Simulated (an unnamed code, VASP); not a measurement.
One calculation of CeNiAsO, two programs

INCAR

```
SYSTEM = CeNiAsO
PREC = Accurate
ENCUT = 520
EDIFF = 1E-6
ISMEAR = -1
SIGMA = 0.05
LREAL = .FALSE.
LASPH = .TRUE.
NELM = 120
ALGO = Fast
ISIF = 2
LWAVE = .FALSE.
LCHARG = .FALSE.
LMAXMIX = 6
LDAU = .TRUE.
LDAUTYPE = 2
LDAUL = 3 -1 2 -1
LDAUU = 3 0 3 0
LDAUJ = 0 0 0 0
LDAUPRINT = 1
NBANDS = 43
```

The input KPOINTS:

```
Automatic mesh
0
G
  5 5 3
  0 0 0
```

POSCAR

```
CeNiAsO
1.0
    4.0145370000      0.0000000000      0.0000000000
    0.0000000000      4.0145370000      0.0000000000
    0.0000000000      0.0000000000      7.9072300000
Ce As Ni O
2 2 2 2
Direct
    0.5000000000      0.0000000000      0.1547390000
    0.0000000000      0.5000000000      0.8452610000
    0.5000000000      0.0000000000      0.6486320000
    0.0000000000      0.5000000000      0.3513680000
    0.5000000000      0.5000000000      0.5000000000
    0.0000000000      0.0000000000      0.5000000000
    0.5000000000      0.5000000000      0.0000000000
    0.0000000000      0.0000000000      0.0000000000
```

File input.yaml:

```yaml
crystal:
  lattice:
    - [4.014537, 0.0, 0.0]
    - [0.0, 4.014537, 0.0]
    - [0.0, 0.0, 7.90723]
  atoms:
    - { symbol: Ce, position: [0.5, 0.0, 0.154739] }
    - { symbol: Ce, position: [0.0, 0.5, 0.845261] }
    - { symbol: As, position: [0.5, 0.0, 0.648632] }
    - { symbol: As, position: [0.0, 0.5, 0.351368] }
    - { symbol: Ni, position: [0.5, 0.5, 0.5] }
    - { symbol: Ni, position: [0.0, 0.0, 0.5] }
    - { symbol: O, position: [0.5, 0.5, 0.0] }
    - { symbol: O, position: [0.0, 0.0, 0.0] }
hamiltonian:
  xc: lda
  pseudopotentials: { kind: paw }
  hubbard:
    sites:
      - { species: Ce, l: f, u_eff: 3.0 }
      - { species: Ni, l: d, u_eff: 3.0 }
kpoints:
  mp_grid: { grid: [5, 5, 3] }
scf:
  occupations: { method: fermi_dirac, width: 0.05 }
output:
  forces: true
  stress: true
  eigenvalues: true
```

The cell is a database's computed one.

Alike in both runs: task single point; functional LDA; k mesh 5 × 5 × 3; occupations fermi-dirac, width 0.05 eV; no spin polarisation; Hubbard terms Ce f U = 3 eV, Ni d U = 3 eV.

```csv
,VASP,unnamed code
version,VASP 6.6.1,unnamed code
potentials or method,"VASP PAW LDA potentials, release 64 (Ce, As, Ni, O)",unnamed-code PAW
plane-wave cutoff (eV),520,420
valence electrons in the cell,66,102
```

|  | VASP | unnamed code | unnamed code less VASP |
| --- | --- | --- | --- |
| gap on the k mesh at the Fermi level (eV) | none | none | - |
| pressure (GPa) | -8.9 | -8.3 | +0.58 |
| largest component of the traceless stress (GPa) | 0.51 | 0.51 | -0.006 |
| rms of the force components (eV/Å) | 0.135 | 0.099 | -0.0352 |

The programs project onto different local orbitals, so the same U acts differently. Atom by atom the forces differ by 0.086 eV/Å (rms over components). A gap of «none» marks a metal or a gap that the smearing closes. The two sets of potentials don't hold the same shells in valence.

Caveats: the run has no spin polarisation; U without spin polarisation on a metal has little footing; the magnetic or orbital state may not be the lowest (unnamed code); the PAW data sets come from PBE, with cores solved anew for the run's functional, which leaves a small shift of forces and pressure (unnamed code). Spin polarisation is off, so any magnetic state and its effect on volume and gap are missing. Spin-orbit coupling is left out, which matters for the levels of Ce.

Time and hardware:

- unnamed code: 5.6 s of wall time on 4 threads of an Intel Xeon 6975P-C (Granite Rapids), started by `dft run input.yaml --threads 4 --pin off --max-ram 11264MiB --backend cpu --events-out ev --progress --plain --runs-dir out`.

Each time is that of a single run on a host shared with other jobs, which can slow it. A time includes anything else that the run computed. The unnamed code was a development build. These times show the scale of the cost.
